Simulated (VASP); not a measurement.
# ReAg2Cl6 (R-3) in VASP: single point with r2SCAN

Aim: the single point of ReAg2Cl6 with r2SCAN.

Everything below comes from runs of VASP 6.6.1. Logs are shortened: lines on timing, memory, paths and dates and some standing lists are left out, and cuts for length are marked.

## 1. The cell of the first run

It takes space group R-3 (No. 148, trigonal). The conventional cell has a = 6.014 Å, b = 6.014 Å, c = 14.663 Å, α = 90.00°, β = 90.00°, γ = 120.00°. Re (site symmetry -3) has 6 Cl at 2.27 Å within 3.0 Å. Within 3.2 Å of Ag (site symmetry 3) lie 9 Cl at 2.44 to 3.06 Å. Within 3.3 Å of Cl (site symmetry 1) lie 1 Re at 2.27 Å and 3 Ag at 2.44 to 3.06 Å and 8 Cl at 2.96 to 3.27 Å.

## 2. Single point, r2SCAN

POSCAR reads:

```
ReAg2Cl6
1.0
    6.0142361833      0.0000000000      0.0000000000
   -3.0071180916      5.2084813191      0.0000000000
   -3.0071180916      1.7361604397      4.8877616543
Re Ag Cl
1 2 6
Direct
    0.5000000000      0.5000000000      0.5000000000
    0.7488396386      0.2511603614      0.2465189157
    0.2511603614      0.7488396386      0.7534810843
    0.3363628259      0.2399561555      0.2423742295
    0.7600438445      0.8540324409      0.2423742295
    0.1459675591      0.6636371741      0.2423742295
    0.6636371741      0.7600438445      0.7576257705
    0.2399561555      0.1459675591      0.7576257705
    0.8540324409      0.3363628259      0.7576257705
```

INCAR.step1 reads:

```
SYSTEM = ReAg2Cl6
PREC     = Accurate       ! precision mode
ENCUT    = 520            ! plane-wave cutoff, eV
ISMEAR   = -1             ! smearing method
SIGMA    = 0.1309         ! smearing width, eV
LREAL    = .False.        ! projectors in reciprocal space
LASPH    = .True.         ! aspherical terms in the spheres
NELM     = 80             ! most SCF steps
NBANDS   = 46             ! bands
GGA      = PE             ! functional
ALGO     = Normal         ! electronic algorithm
EDIFF    = 1E-4           ! SCF threshold, eV
LWAVE    = .True.         ! write WAVECAR
LCHARG   = .False.        ! write CHGCAR
```

INCAR.step2 reads:

```
SYSTEM = ReAg2Cl6
PREC     = Accurate       ! precision mode
ENCUT    = 520            ! plane-wave cutoff, eV
EDIFF    = 1E-6           ! SCF threshold, eV
ISMEAR   = -1             ! smearing method
SIGMA    = 0.1309         ! smearing width, eV
LREAL    = .False.        ! projectors in reciprocal space
LASPH    = .True.         ! aspherical terms in the spheres
NELM     = 80             ! most SCF steps
ALGO     = Normal         ! electronic algorithm
ISIF     = 2              ! what is computed and relaxed
LWAVE    = .False.        ! write WAVECAR
LCHARG   = .False.        ! write CHGCAR
METAGGA  = R2SCAN         ! meta-GGA
LMIXTAU  = .True.       
NBANDS   = 46             ! bands
ISTART   = 1
```

KPOINTS reads:

```
Automatic mesh
0
Gamma
  4 4 4
  0 0 0
```

Potentials or basis: VASP PAW PBE potentials, release 64 (Re, Ag, Cl).

The run is started by

```
> cat potpaw_PBE.64/Re/POTCAR potpaw_PBE.64/Ag/POTCAR potpaw_PBE.64/Cl/POTCAR > POTCAR
> cp INCAR.step1 INCAR
> mpirun -np 1 vasp_std > vasp.out
> cp INCAR.step2 INCAR
> mpirun -np 1 vasp_std > vasp.out
```

OUTCAR:

```text
SYSTEM = ReAg2Cl6
   PREC = Accurate
   ENCUT = 520
   EDIFF = 1E-6
   ISMEAR = -1
   LREAL = .False.
   LASPH = .True.
   NELM = 80
   ISIF = 2
   METAGGA = R2SCAN
   ISTART = 1

 ion  position               nearest neighbor table
   1  0.500  0.500  0.500-   4 2.27   7 2.27   5 2.27   8 2.27   6 2.27   9 2.27
   2  0.749  0.251  0.247-   5 2.44   6 2.44   4 2.44   9 3.05   8 3.05   7 3.05   8 3.06   7 3.06
                             9 3.06
   3  0.251  0.749  0.753-   8 2.44   9 2.44   7 2.44   6 3.05   5 3.05   4 3.05   5 3.06   4 3.06
                             6 3.06
   4  0.336  0.240  0.242-   1 2.27   2 2.44   3 3.05   3 3.06
   5  0.760  0.854  0.242-   1 2.27   2 2.44   3 3.05   3 3.06
   6  0.146  0.664  0.242-   1 2.27   2 2.44   3 3.05   3 3.06
   7  0.664  0.760  0.758-   1 2.27   3 2.44   2 3.05   2 3.06
   8  0.240  0.146  0.758-   1 2.27   3 2.44   2 3.05   2 3.06
   9  0.854  0.336  0.758-   1 2.27   3 2.44   2 3.05   2 3.06

  LATTYP: Found a trigonal (rhomboedric) cell.
 ALAT       =     5.9956005770
 COS(alpha) =     0.4968869561

  Lattice vectors:

 A1 = (   0.0000000000,  -3.4723208794,   4.8877616543)
 A2 = (   3.0071180917,   1.7361604397,   4.8877616543)
 A3 = (  -3.0071180916,   1.7361604397,   4.8877616543)

Analysis of symmetry for initial positions (statically):
=====================================================================
 Subroutine PRICEL returns:
 Original cell was already a primitive cell.

 Routine SETGRP: Setting up the symmetry group for a
 trigonal (rhombohedral) supercell.

 Subroutine GETGRP returns: Found  6 space group operations
 (whereof  6 operations were pure point group operations)
 out of a pool of 12 trial point group operations.

The static configuration has the point symmetry S_6 .

Analysis of symmetry for dynamics (positions and initial velocities):
=====================================================================
 Subroutine PRICEL returns:
 Original cell was already a primitive cell.

 Routine SETGRP: Setting up the symmetry group for a
 trigonal (rhombohedral) supercell.

 Subroutine GETGRP returns: Found  6 space group operations
 (whereof  6 operations were pure point group operations)
 out of a pool of 12 trial point group operations.

The dynamic configuration has the point symmetry S_6 .

 Subroutine INISYM returns: Found  6 space group operations
 (whereof  6 operations are pure point group operations),
 and found     1 'primitive' translations
[... 103 lines left out ...]
   NFREE  =      0    steps in history (QN), initial steepest desc. (CG)
   ISIF   =      2    stress and relaxation
   ISYM   =      2    0-nonsym 1-usesym 2-fastsym
   POTIM  = 0.5000    time-step for ionic-motion
   TEBEG  =    0.0;   TEEND  =   0.0 temperature during run
   PSTRESS=    0.0 pullay stress
   NELECT =      71.0000    total number of electrons
   NUPDOWN=      -1.0000    fix difference up-down
   EMIN   =  10.00;   EMAX   =-10.00  energy-range for DOS
   EFERMI =   0.00;   METHOD = LEGACY
   ISMEAR =    -1;   SIGMA  =   0.13  broadening in eV -4-tet -1-fermi 0-gaus
   EFERMI_NEDOS =   21; number of points for ismear=-14 and -15
   IALGO  =     38    algorithm
   IMIX   =      4    mixing-type and parameters
     AMIX     =   0.40;   BMIX     =  1.00
     AMIX_MAG =   1.60;   BMIX_MAG =  1.00
  volume/ion in A,a.u.               =      17.01       114.80
  Fermi-wavevector in a.u.,A,eV,Ry     =   1.267147  2.394561 21.846359  1.605662
  Thomas-Fermi vector in A             =   2.400311
   LORBIT       =      0    0 simple, 1 ext, 2 COOP (PROOUT), +10 PAW based schemes
   METAGGA = R2SCAN    functional components
   LHFCALC =     F    Hartree Fock is set to
   AEXX    =    0.0000 exact exchange contribution
   IVDW    =     0    specifies the selected vdW correction
   LEPSILON=     F    determine dielectric tensor
   LRPA    =     F    only Hartree local field effects (RPA)
 non-spin polarized calculation
  energy-cutoff  :      520.00
  volume of cell :      153.11
 maximum number of plane-waves:      4146
 NGX is ok and might be reduce to    48
   NGX = 23   NGY = 23   NGZ = 23

 number of electron      70.9999998 magnetization

 Free energy of the ion-electron system (eV)
  ---------------------------------------------------
  ext. energy  EPLUGINS =         0.00000000
  ---------------------------------------------------
  free energy    TOTEN  =      -134.95861961 eV

  energy without entropy =     -134.64755028  energy(sigma->0) =     -134.80308495

 E-fermi :   6.4865     XC(G=0): -11.6357

 val. band max:        6.4723363810   @ k =   0.5000   0.2500  -0.0000
 cond. band min:       6.4937139420   @ k =   0.2500   0.2500  -0.0000
 fundamental gap:      0.0213775611
 Fermi energy:         6.4864989865

 k-point     1 :       0.0000    0.0000    0.0000
  band No.  band energies     occupation
      1     -12.1266      2.00000
      2     -10.4496      2.00000
      3     -10.4496      2.00000
      4     -10.3595      2.00000
      5     -10.3595      2.00000
      6     -10.2249      2.00000
[... 675 lines left out ...]
     45      14.8509      0.00000
     46      15.0443      0.00000

------------------------ aborting loop because EDIFF is reached ----------------------------------------

  FORCE on cell =-STRESS in cart. coord.  units (eV):
  Direction    XX          YY          ZZ          XY          YZ          ZX
  --------------------------------------------------------------------------------------
  -------------------------------------------------------------------------------------
  Total       19.4622659     19.4622659     19.5291542     -0.0000001      0.0000000      0.0000000
  in kB      203.6584223    203.6584223    204.3583597     -0.0000013      0.0000000      0.0000000
  external PRESSURE =     203.8917348 kB  Pullay stress =       0.0000000 kB

 VOLUME and BASIS-vectors are now :
 -----------------------------------------------------------------------------
  energy-cutoff  :      520.00
  volume of cell :      153.11
      direct lattice vectors                 reciprocal lattice vectors
     6.014236183  0.000000000  0.000000000     0.166272153  0.095997272  0.068197543
    -3.007118092  5.208481319  0.000000000     0.000000000  0.191994545 -0.068197543
    -3.007118092  1.736160440  4.887761654     0.000000000  0.000000000  0.204592628

 POSITION                                       TOTAL-FORCE (eV/Angst)
 -----------------------------------------------------------------------------------
      0.00000      3.47232      2.44388        -0.000000      0.000000     -0.000000
      3.00712      1.73616      1.20493        -0.000000      0.000000     -0.002716
     -3.00712      5.20848      3.68284         0.000000      0.000000      0.002716
      0.57254      1.67061      1.18467         0.044927     -0.102165     -0.073286
      1.27406      4.86901      1.18467         0.066014      0.089990     -0.073286
     -1.84660      3.87734      1.18467        -0.110941      0.012175     -0.073286
     -0.57254      5.27403      3.70309        -0.044927      0.102165      0.073286
     -1.27406      2.07563      3.70309        -0.066014     -0.089990      0.073286
      1.84660      3.06730      3.70309         0.110941     -0.012175      0.073286
 -----------------------------------------------------------------------------------
    total drift:                               -0.000000      0.000000      0.000000

  FREE ENERGIE OF THE ION-ELECTRON SYSTEM (eV)
  ---------------------------------------------------
  free  energy   TOTEN  =      -134.9586196147 eV

  energy  without entropy=     -134.6475502777  energy(sigma->0) =     -134.80308495
```

OUTCAR.step1:

```text
SYSTEM = ReAg2Cl6
   PREC = Accurate
   ENCUT = 520
   ISMEAR = -1
   LREAL = .False.
   LASPH = .True.
[... 924 lines left out ...]
     -0.57254      5.27403      3.70309        -0.066349      0.198590      0.129232
     -1.27406      2.07563      3.70309        -0.138809     -0.156755      0.129232
      1.84660      3.06730      3.70309         0.205158     -0.041835      0.129232
 -----------------------------------------------------------------------------------
    total drift:                               -0.000000      0.000000      0.000000

  FREE ENERGIE OF THE ION-ELECTRON SYSTEM (eV)
  ---------------------------------------------------
  free  energy   TOTEN  =       -30.4027875706 eV

  energy  without entropy=      -30.0935358747  energy(sigma->0) =      -30.24816172
```

OSZICAR.step1:

```text
N       E                     dE             d eps       ncg     rms          rms(c)
DAV:   1     0.507414158528E+03    0.50741E+03   -0.34639E+04  1932   0.150E+03
DAV:   2     0.666567926802E+01   -0.50075E+03   -0.47985E+03  2056   0.358E+02
DAV:   3    -0.315202170083E+02   -0.38186E+02   -0.37725E+02  2056   0.109E+02
DAV:   4    -0.321660210427E+02   -0.64580E+00   -0.64360E+00  1888   0.129E+01
DAV:   5    -0.321893856724E+02   -0.23365E-01   -0.23351E-01  1764   0.235E+00    0.410E+01
DAV:   6    -0.306186052660E+02    0.15708E+01   -0.55985E+00  2240   0.346E+01    0.183E+01
DAV:   7    -0.305430806679E+02    0.75525E-01   -0.20361E+00  2242   0.253E+01    0.121E+01
DAV:   8    -0.304076192228E+02    0.13546E+00   -0.44569E-01  2164   0.108E+01    0.186E+00
DAV:   9    -0.304039245313E+02    0.36947E-02   -0.29983E-02  2022   0.887E-01    0.484E-01
DAV:  10    -0.304028139728E+02    0.11106E-02   -0.82574E-03  2006   0.560E-01    0.140E-01
DAV:  11    -0.304027875706E+02    0.26402E-04   -0.56288E-04  1546   0.314E-01
   1 F= -.30402788E+02 E0= -.30248162E+02  d E =-.309252E+00
```

It took 7.5 min on 1 thread of Intel Xeon (Emerald Rapids), shared host; peak memory 0.41 GiB.

What came out:

* Free energy: -134.9586 eV
* Pressure: 20.4 GPa
* Largest force: 0.134 eV/Å
* Band gap on the k mesh: zero (an odd number of electrons rules out a gap without spin polarisation)

Forces in eV/Å, atoms in the order of the input:
```
Re   0.000  0.000  0.000
Ag   0.000  0.000 -0.003
Ag   0.000  0.000  0.003
Cl   0.045 -0.102 -0.073
Cl   0.066  0.090 -0.073
Cl  -0.111  0.012 -0.073
Cl  -0.045  0.102  0.073
Cl  -0.066 -0.090  0.073
Cl   0.111 -0.012  0.073
```

Caveat: the cell stands under pressure; the PAW data sets were made with another functional, which shifts forces and pressure a little; spin-orbit coupling is left out, which moves the levels of the heavy elements; an odd number of electrons without spin polarisation forces a metal; a magnetic or distorted state may lie lower.

The gap in the log of VASP goes by the Fermi energy; the results here count the filled bands.